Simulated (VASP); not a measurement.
# Ge2Sb2Te5: formation energy of a vacancy on the Ge site, part 5 of 5

Aim: the formation energy and local structure of a vacancy on the Ge site in Ge2Sb2Te5. The start is a computed cell from the Materials Project.

VASP 6.6.1, plane waves and PAW; the level of theory is named at each step.

So far, formation energy of the neutral defect (eV): step 6 (formation energies) 0.369.

## Step 7: Defect, bad settings

This step: PBEsol; plane waves and PAW (Te, Sb, Ge) (VASP 6.6.1).

As a lesson, the run is repeated with a fault in its input.

The input, INCAR:

```
SYSTEM = Ge7Sb8Te20
PREC = Normal
ENCUT = 300
EDIFF = 1E-05
NELM = 100
ISMEAR = 1
SIGMA = 0.2
LREAL = Auto
ALGO = Fast
GGA = PS
NBANDS = 120
LORBIT = 11
LWAVE = .FALSE.
LCHARG = .FALSE.
KPAR = 4
LASPH = .TRUE.
ISYM = 0
NELECT = 191
```

The input, POSCAR:

```
Ge7Sb8Te20
1.0
    8.4886855642      0.0000000000      0.0000000000
   -4.2443427822      7.3514173434      0.0000000000
    0.0000000000      0.0000000000     16.6203038491
Te Sb Ge
20 8 7
Direct
    0.3333333300      0.1666666700      0.4237220439
    0.3296654644      0.6648327372      0.4203998270
    0.8351672628      0.1703345356      0.4203998270
    0.8351672628      0.6648327372      0.4203998270
    0.1655147816      0.3344852184      0.5769600471
    0.1655147816      0.8310295532      0.5769600471
    0.6689704468      0.3344852184      0.5769600471
    0.6666666700      0.8333333300      0.5757357227
    0.1680448126      0.3319551874      0.1973039965
    0.1680448126      0.8360896152      0.1973039965
    0.6639103848      0.3319551874      0.1973039965
    0.6666666700      0.8333333300      0.1995190071
    0.3333333300      0.1666666700      0.7996386566
    0.3328234355      0.6664117228      0.7987549881
    0.8335882772      0.1671765645      0.7987549881
    0.8335882772      0.6664117228      0.7987549881
    0.9979439175      0.9989719587      0.0014225090
    0.0000000000      0.5000000000      0.9986751970
    0.5010280413      0.9989719587      0.0014225090
    0.5010280413      0.5020560825      0.0014225090
    0.9992489369      0.9996244685      0.3210864436
    0.0000000000      0.5000000000      0.3045631990
    0.5003755315      0.9996244685      0.3210864436
    0.5003755315      0.5007510631      0.3210864436
    0.9996830931      0.9998415465      0.6792263790
    0.0000000000      0.5000000000      0.6870012710
    0.5001584535      0.9998415465      0.6792263790
    0.5001584535      0.5003169069      0.6792263790
    0.3308925401      0.6654462751      0.1034325520
    0.8345537249      0.1691074599      0.1034325520
    0.8345537249      0.6654462751      0.1034325520
    0.1676455382      0.3323544618      0.9003057727
    0.1676455382      0.8352910663      0.9003057727
    0.6647089337      0.3323544618      0.9003057727
    0.6666666700      0.8333333300      0.9127589179
```

The input, KPOINTS:

```
Automatic mesh
0
Monkhorst-Pack
3 3 2
0 0 0
```

Potentials, in the order of the species: Te, Sb and Ge (PBE family, release 64).

On the command line:

```
$ mpirun -np 4 vasp_std
```

What it wrote:

```text
[... set-up lines as in an earlier step ...]
 entering main loop
       N       E                     dE             d eps       ncg     rms          rms(c)
DAV:   1     0.722253027303E+03    0.72225E+03   -0.49384E+04  2160   0.825E+02
DAV:   2    -0.512762422541E+02   -0.77353E+03   -0.74188E+03  2584   0.166E+02
DAV:   3    -0.124533546066E+03   -0.73257E+02   -0.71250E+02  2600   0.516E+01
DAV:   4    -0.127052239197E+03   -0.25187E+01   -0.24800E+01  2792   0.100E+01
DAV:   5    -0.127133562947E+03   -0.81324E-01   -0.80940E-01  2784   0.169E+00BRMIX: very serious problems
 the old and the new charge density differ
 old charge density:   188.00000 new  191.00001
BRMIX: very serious problems
 the old and the new charge density differ
 old charge density:   188.00000 new  191.00001
BRMIX: very serious problems
 the old and the new charge density differ
 old charge density:   188.00000 new  191.00001
BRMIX: very serious problems
 the old and the new charge density differ
 old charge density:   188.00000 new  191.00001
    0.257E+01
RMM:   6    -0.126363045957E+03    0.77052E+00   -0.23788E+00  2463   0.195E+00    0.154E+01
RMM:   7    -0.127056308469E+03   -0.69326E+00   -0.21096E+00  2573   0.180E+00    0.597E+00
RMM:   8    -0.126174791896E+03    0.88152E+00   -0.80473E-01  2582   0.121E+00    0.735E-01
RMM:   9    -0.126176483395E+03   -0.16915E-02   -0.15056E-01  2685   0.551E-01    0.466E-01
RMM:  10    -0.126176351483E+03    0.13191E-03   -0.16261E-02  2659   0.232E-01    0.177E-01
RMM:  11    -0.126176583893E+03   -0.23241E-03   -0.58787E-03  2958   0.107E-01    0.115E-01
RMM:  12    -0.126176624346E+03   -0.40452E-04   -0.88724E-04  2769   0.447E-02    0.668E-02
RMM:  13    -0.126176587344E+03    0.37002E-04   -0.15125E-04  2469   0.209E-02    0.165E-02
RMM:  14    -0.126176586505E+03    0.83858E-06   -0.48972E-05  2087   0.115E-02
   1 F= -.12617659E+03 E0= -.12618100E+03  d E =0.132317E-01
```

Run time: 52 s. Hardware: 4 MPI ranks of Intel Xeon 6975P-C (Granite Rapids), shared host; peak memory 1.9 GiB; 3.4 min of CPU time.

Parts of OUTCAR (step 7):

```text
NELECT = 191

 ion  position               nearest neighbor table
   1  0.333  0.167  0.424-  21 2.99  24 2.99  23 2.99   5 3.55   7 3.55   6 3.55
   2  0.330  0.665  0.420-  23 2.96  24 2.96  22 3.10   6 3.56   5 3.56   8 3.58
   3  0.835  0.170  0.420-  23 2.96  21 2.96  22 3.10   7 3.56   5 3.56   8 3.58
   4  0.835  0.665  0.420-  24 2.96  21 2.96  22 3.10   6 3.56   7 3.56   8 3.58
   5  0.166  0.334  0.577-  28 2.99  25 2.99  26 3.04   1 3.55   3 3.56   2 3.56
   6  0.166  0.831  0.577-  27 2.99  25 2.99  26 3.04   1 3.55   2 3.56   4 3.56
   7  0.669  0.334  0.577-  27 2.99  28 2.99  26 3.04   1 3.55   3 3.56   4 3.56
   8  0.667  0.833  0.576-  25 2.99  28 2.99  27 2.99   4 3.58   2 3.58   3 3.58
   9  0.168  0.332  0.197-  30 2.91  29 2.91  22 3.05  24 3.19  21 3.19
  10  0.168  0.836  0.197-  29 2.91  31 2.91  22 3.05  23 3.19  21 3.19
  11  0.664  0.332  0.197-  30 2.91  31 2.91  22 3.05  23 3.19  24 3.19
  12  0.667  0.833  0.200-  31 2.94  29 2.94  30 2.94  21 3.17  24 3.17  23 3.17
  13  0.333  0.167  0.800-  32 2.96  34 2.96  33 2.96  25 3.17  28 3.17  27 3.17
  14  0.333  0.666  0.799-  33 2.98  32 2.98  26 3.07  35 3.10  27 3.16  28 3.16
  15  0.834  0.167  0.799-  34 2.98  32 2.98  26 3.07  35 3.10  27 3.16  25 3.16
  16  0.834  0.666  0.799-  33 2.98  34 2.98  26 3.07  35 3.10  28 3.16  25 3.16
  17  0.998  0.999  0.001-  35 2.85  32 2.97  33 2.97  31 2.98  30 2.98
  18  0.000  0.500  0.999-  34 2.96  33 2.96  32 2.96  29 2.99  30 2.99  31 2.99
  19  0.501  0.999  0.001-  35 2.85  33 2.97  34 2.97  30 2.98  29 2.98
  20  0.501  0.502  0.001-  35 2.85  32 2.97  34 2.97  31 2.98  29 2.98
  21  0.999  1.000  0.321-   4 2.96   3 2.96   1 2.99  12 3.17   9 3.19  10 3.19
  22  0.000  0.500  0.305-  11 3.05  10 3.05   9 3.05   2 3.10   3 3.10   4 3.10
  23  0.500  1.000  0.321-   3 2.96   2 2.96   1 2.99  12 3.17  10 3.19  11 3.19
  24  0.500  0.501  0.321-   4 2.96   2 2.96   1 2.99  12 3.17   9 3.19  11 3.19
  25  1.000  1.000  0.679-   5 2.99   6 2.99   8 2.99  16 3.16  15 3.16  13 3.17
[...]
34  0.665  0.332  0.900-  13 2.96  18 2.96  19 2.97  20 2.97  15 2.98  16 2.98
  35  0.667  0.833  0.913-  17 2.85  20 2.85  19 2.85  16 3.10  14 3.10  15 3.10

   k-points           NKPTS =      9   k-points in BZ     NKDIM =      9   number of bands    NBANDS=    120

 E-fermi :   6.7597

 k-point     1 :       0.0000    0.0000    0.2500
  band No.  band energies     occupation
    ...
     94       5.6989      2.00000
     95       6.2519      2.00194
     96       6.6276      1.89077
     97       6.6471      1.80561
     98       6.6471      1.80560
     99       6.8825      0.14746
    100       6.8825      0.14745
    101       6.9880     -0.06852
    102       6.9888     -0.06878
    103       6.9888     -0.06878
    ...

  Total       34.0796064     34.0802001     34.0665715      0.0005479      0.0000413     -0.0001072
  in kB       52.6447016     52.6456187     52.6245658      0.0008463      0.0000638     -0.0001655
  external PRESSURE =      52.6382954 kB  Pullay stress =       0.0000000 kB

 POSITION                                       TOTAL-FORCE (eV/Angst)
 -----------------------------------------------------------------------------------
      2.12217      1.22524      7.04239         0.000001     -0.000013      0.069269
     -0.02335      4.88746      6.98717        -0.023483     -0.013566      0.010103
      6.36651      1.25220      6.98717        -0.000008      0.027148      0.010119
      4.26769      4.88746      6.98717         0.023498     -0.013574      0.010138
     -0.01467      2.45894      9.58925        -0.025655      0.014826     -0.054894
     -2.12217      6.10925      9.58925         0.000013     -0.029620     -0.054897
      4.25901      2.45894      9.58925         0.025647      0.014787     -0.054892
      2.12217      6.12618      9.56890        -0.000008      0.000011      0.027747
      0.01755      2.44034      3.27925         0.038194     -0.022035      0.083835
     -2.12217      6.14644      3.27925         0.000019      0.044103      0.083803
      4.22679      2.44034      3.27925        -0.038207     -0.022054      0.083811
      2.12217      6.12618      3.31607         0.000019     -0.000014      0.098454
      2.12217      1.22524     13.29024        -0.000010     -0.000005     -0.131547
     -0.00325      4.89907     13.27555         0.014734      0.008540     -0.058197
      6.36651      1.22898     13.27555        -0.000014     -0.017040     -0.058187
      4.24759      4.89907     13.27555        -0.014751      0.008506     -0.058221
      4.23125      7.34386      0.02364         0.050743      0.029310      0.013147
     -2.12217      3.67571     16.59829        -0.000002     -0.000014     -0.015659
      0.01309      7.34386      0.02364        -0.050736      0.029294      0.013179
      2.12217      3.69082      0.02364        -0.000017     -0.058616      0.013183
      4.23956      7.34866      5.33655         0.010352      0.005969     -0.150805
     -2.12217      3.67571      5.06193         0.000001     -0.000016     -0.032058
      0.00478      7.34866      5.33655        -0.010346      0.005970     -0.150826
      2.12217      3.68123      5.33655         0.000012     -0.011933     -0.150817
[...]
-----------------------------------------------------------------------------------
    total drift:                                0.000022     -0.000005     -0.269669

  FREE ENERGIE OF THE ION-ELECTRON SYSTEM (eV)
  ---------------------------------------------------
  free  energy   TOTEN  =      -126.1765865050 eV

  energy  without entropy=     -126.1898182124  energy(sigma->0) =     -126.18099707

[... 3 parts as in an earlier step ...]

[... 9 further parts left out ...]
```

The fault in the input: wrong number of electrons. The run ended without an error; the comparison shows what it cost.

The two runs differ by 3.00 electrons, so their total energies can't be compared.

## Step 8: Outcome

| Item | Value |
| --- | --- |
| formation energy at charge 0 | 0.369 eV |

A vacancy on the Ge site costs 0.37 eV, with every exchanged atom at the energy of its element. The 6 first neighbours (Te) lie 2.96 Å from the site on average (2.94 to 2.98) in the perfect crystal and 2.94 Å on average after the relaxation (-0.7 %). The crystal is layered and no dispersion term is used, so the spacing and binding between its layers, and what hangs on them, are unreliable. With metallic smearing the value can move by tenths of an eV with the k mesh. The supercell of 36 atoms is small, so interactions between images remain.

[Lines on the potential files, build, host, timing and source positions are cut from VASP's logs without a mark.]

[Logs are printed without paths, hosts, clocks, repeated set-up lines and the standing remarks that a program may print on its own settings, such as how far it seeks lower states.]

[Hosts, paths, dates, database ids (printed as entryN), source tags and the programs' standing remarks are cut or masked in the printed files.]

[In band tables of VASP the shares of atoms and orbitals are scaled to a sum of 1 inside the atoms' spheres.]

[Runs that stopped without an error message from VASP are left out.]
